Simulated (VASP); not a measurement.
**Shielding tensors and field gradients of HfO2**

Aim: NMR shielding tensors and field gradients of HfO2. The cell is of the fluorite type, one of the forms listed for this formula. The start is a cell from a database of measured crystal structures.

Program: VASP 6.6.1. Level of theory: PBE; plane waves and PAW (Hf_sv_GW, O), in the first sound run; inputs show where later runs differ. Results are calculated unless marked as measured.

## (1) The starting structure

Symmetry: Fm-3m, No. 225, cubic system. The conventional cell has a = 5.115 Å, b = 5.115 Å, c = 5.115 Å, α = 90.00°, β = 90.00°, γ = 90.00°. Nearest to Hf lie 8 O at 2.21 Å. Nearest to O lie 4 Hf at 2.21 Å. Farther neighbours and most contacts between anions are not listed.

As a file:

```xyz
3
Lattice="0.0000 2.5575 2.5575 2.5575 0.0000 2.5575 2.5575 2.5575 0.0000" Properties=species:S:1:pos:R:3 pbc="T T T"
Hf    0.0000    0.0000    0.0000
O     3.8363    3.8363    3.8363
O     1.2788    1.2788    1.2788
```

## (2) Ground state

Linear response needs an insulator, so the gap is checked first.

File INCAR:

```
SYSTEM = HfO2
PREC = Accurate
ENCUT = 520
EDIFF = 1E-07
NELM = 100
ISMEAR = 0
SIGMA = 0.01
LREAL = .FALSE.
ALGO = Normal
GGA = PE
NBANDS = 18
LASPH = .TRUE.
LORBIT = 11
LWAVE = .FALSE.
LCHARG = .FALSE.
KPAR = 2
```

File POSCAR:

```
HfO2
1.0
    0.0000000000      2.5575000000      2.5575000000
    2.5575000000      0.0000000000      2.5575000000
    2.5575000000      2.5575000000      0.0000000000
Hf O
1 2
Direct
    0.0000000000      0.0000000000      0.0000000000
    0.7500000000      0.7500000000      0.7500000000
    0.2500000000      0.2500000000      0.2500000000
```

File KPOINTS:

```
Automatic mesh
0
Gamma
6 6 6
0 0 0
```

Potentials, in the order of the species: Hf_sv_GW and O (PBE family, release 64).

The run is started by

```
> mpirun -np 2 vasp_std
```

The log of the run:

```text
[banner, memory and clock lines left out]
running    2 mpi-ranks, on    1 nodes
 distrk:  each k-point on    1 cores,    2 groups
 distr:  one band on    1 cores,    1 groups

 POSCAR found type information on POSCAR HfO
 POSCAR found :  2 types and       3 ions
 LDA part: xc-table for (Slater+PW92), standard interpolation
 POSCAR, INCAR and KPOINTS ok, starting setup
 FFT: planning ... GRIDC
 FFT: planning ... GRID_SOFT
 FFT: planning ... GRID
 WAVECAR not read
 entering main loop
       N       E                     dE             d eps       ncg     rms          rms(c)
DAV:   1     0.145363858032E+03    0.14536E+03   -0.14535E+04   576   0.133E+03
DAV:   2    -0.335927669600E+02   -0.17896E+03   -0.17432E+03   724   0.313E+02
DAV:   3    -0.402905016863E+02   -0.66977E+01   -0.66782E+01   696   0.641E+01
DAV:   4    -0.403119803300E+02   -0.21479E-01   -0.21471E-01   780   0.423E+00
DAV:   5    -0.403120649628E+02   -0.84633E-04   -0.84631E-04   678   0.243E-01    0.570E+01
DAV:   6    -0.332017365791E+02    0.71103E+01   -0.26974E+01   602   0.353E+01    0.530E+01
DAV:   7    -0.330204752921E+02    0.18126E+00   -0.79296E-01   640   0.737E+00    0.582E+01
DAV:   8    -0.337200696346E+02   -0.69959E+00   -0.85168E-01   618   0.846E+00    0.160E+02
DAV:   9    -0.329477250426E+02    0.77234E+00   -0.18179E+00   596   0.126E+01    0.452E-01
DAV:  10    -0.329500772744E+02   -0.23522E-02   -0.19941E-02   690   0.120E+00    0.706E+00
DAV:  11    -0.329502077428E+02   -0.13047E-03   -0.95943E-04   688   0.259E-01    0.266E+00
DAV:  12    -0.329502279413E+02   -0.20199E-04   -0.15577E-04   676   0.867E-02    0.100E+00
DAV:  13    -0.329502438395E+02   -0.15898E-04   -0.28524E-05   616   0.328E-02    0.188E-01
DAV:  14    -0.329502442569E+02   -0.41744E-06   -0.67778E-06   684   0.161E-02    0.339E-02
DAV:  15    -0.329502443168E+02   -0.59928E-07   -0.30535E-07   638   0.402E-03
   1 F= -.32950244E+02 E0= -.32950244E+02  d E =-.284133E-53
```

Wall time 6.4 s (2 MPI ranks of Intel Xeon 6975P-C (Granite Rapids), shared host); peak memory 0.3 GiB.

The logs omit lines about the potential files and the build; timing stands in the text.

OUTCAR, selected parts (step 2):

```text
ion  position               nearest neighbor table
   1  0.000  0.000  0.000-   2 2.21   2 2.21   2 2.21   2 2.21   3 2.21   3 2.21   3 2.21   3 2.21

  LATTYP: Found a face centered cubic cell.
 ALAT       =     5.1150000000

 Subroutine GETGRP returns: Found 48 space group operations
 (whereof 48 operations were pure point group operations)

The static configuration has the point symmetry O_h .

 Found     16 irreducible k-points:

   k-points           NKPTS =     16   k-points in BZ     NKDIM =     16   number of bands    NBANDS=     18

   dimension x,y,z NGX =    28 NGY =   28 NGZ =   28
   dimension x,y,z NGXF=    56 NGYF=   56 NGZF=   56

   ENCUT  =  520.0 eV  38.22 Ry    6.18 a.u.   6.72  6.72  6.72*2*pi/ulx,y,z

   NELECT =      24.0000    total number of electrons

 k-points in reciprocal lattice and weights: Automatic mesh
   0.00000000  0.00000000  0.00000000       0.005
   0.16666667  0.00000000  0.00000000       0.037
   0.33333333  0.00000000  0.00000000       0.037
   0.50000000  0.00000000  0.00000000       0.019
   0.16666667  0.16666667  0.00000000       0.028
   0.33333333  0.16666667  0.00000000       0.111
   0.50000000  0.16666667  0.00000000       0.111
  -0.33333333  0.16666667  0.00000000       0.111
  -0.16666667  0.16666667  0.00000000       0.056
[...]
-0.33333333  0.33333333  0.16666667       0.111
  -0.33333333  0.50000000  0.16666667       0.056

 average (electrostatic) potential at core
       1 -84.5034       2 -67.1516       3 -67.1516

 E-fermi :   6.7867

 k-point     1 :       0.0000    0.0000    0.0000
  band No.  band energies     occupation
    ...
      8       1.4652      2.00000
      9       1.4652      2.00000
     10       6.0773      2.00000
     11       6.0773      2.00000
     12       6.0773      2.00000
     13      10.4804      0.00000
     14      10.4804      0.00000
     15      12.2714      0.00000
     16      16.7665      0.00000
     17      16.7665      0.00000
    ...

 k-point     2 :       0.1667    0.0000    0.0000
  band No.  band energies     occupation
    ...
      8       1.7170      2.00000
      9       2.1439      2.00000
     10       5.3298      2.00000
     11       5.6319      2.00000
     12       5.6319      2.00000
     13      10.9089      0.00000
     14      10.9089      0.00000
     15      13.2221      0.00000
     16      15.7778      0.00000
     17      16.3622      0.00000
    ...

 k-point     3 :       0.3333    0.0000    0.0000
  band No.  band energies     occupation
    ...
      8       2.2315      2.00000
      9       3.4252      2.00000
     10       4.1614      2.00000
     11       5.0361      2.00000
     12       5.0361      2.00000
     13      11.2550      0.00000
     14      11.2550      0.00000
     15      13.3578      0.00000
     16      15.8625      0.00000
     17      15.8625      0.00000
    ...

  Total       -0.7791514     -0.7791514     -0.7791514      0.0000000      0.0000000     -0.0000000
  in kB      -37.3126007    -37.3126007    -37.3126007      0.0000000      0.0000000     -0.0000000
  external PRESSURE =     -37.3126007 kB  Pullay stress =       0.0000000 kB

  energy-cutoff  :      520.00
  volume of cell :       33.46
      direct lattice vectors                 reciprocal lattice vectors
     0.000000000  2.557500000  2.557500000    -0.195503421  0.195503421  0.195503421
     2.557500000  0.000000000  2.557500000     0.195503421 -0.195503421  0.195503421
     2.557500000  2.557500000  0.000000000     0.195503421  0.195503421 -0.195503421

 POSITION                                       TOTAL-FORCE (eV/Angst)
 -----------------------------------------------------------------------------------
      0.00000      0.00000      0.00000        -0.000000      0.000000     -0.000000
      3.83625      3.83625      3.83625        -0.000000     -0.000000     -0.000000
      1.27875      1.27875      1.27875         0.000000      0.000000      0.000000
 -----------------------------------------------------------------------------------
    total drift:                                0.000000      0.000000      0.000000

  FREE ENERGIE OF THE ION-ELECTRON SYSTEM (eV)
  ---------------------------------------------------
  free  energy   TOTEN  =       -32.9502443168 eV

  energy  without entropy=      -32.9502443168  energy(sigma->0) =      -32.95024432

 total charge
# of ion       s       p       d       f       tot
--------------------------------------------------
    1        3.618   6.036   1.081   0.115  10.849
    2        1.560   3.538   0.000   0.000   5.098
    3        1.560   3.538   0.000   0.000   5.098
--------------------------------------------------
tot          6.739  13.112   1.081   0.115  21.046

[... 3 further parts left out ...]
```

The gap is read on the k-mesh alone, so it is an upper bound where the band edges lie off the mesh.

A gap read on the k-mesh alone can miss the band edges.

Numbers from this step:

* free energy (TOTEN): -32.95 eV
* Fermi energy: 6.787 eV
* pressure: -3.731 GPa
* gap on the k-mesh: 3.709 eV
* least direct gap on the k-mesh: 3.709 eV

The cell has a gap of 3.71 eV on this mesh and a pressure of -3.7 GPa, which holds the misfit of the given cell and coordinates with this functional, and any error of cutoff, mesh and data sets. Spin-orbit coupling is left out, which can shift or reorder these edges.

(Part 1 of 3 ends here.)

[Lines on the potential files, build, host, timing and source positions are cut from VASP's logs without a mark.]

[Logs are printed without paths, hosts, clocks, repeated set-up lines and the standing remarks that a program may print on its own settings, such as how far it seeks lower states.]

[Hosts, paths, dates, database ids (printed as entryN), source tags and the programs' standing remarks are cut or masked in the printed files.]
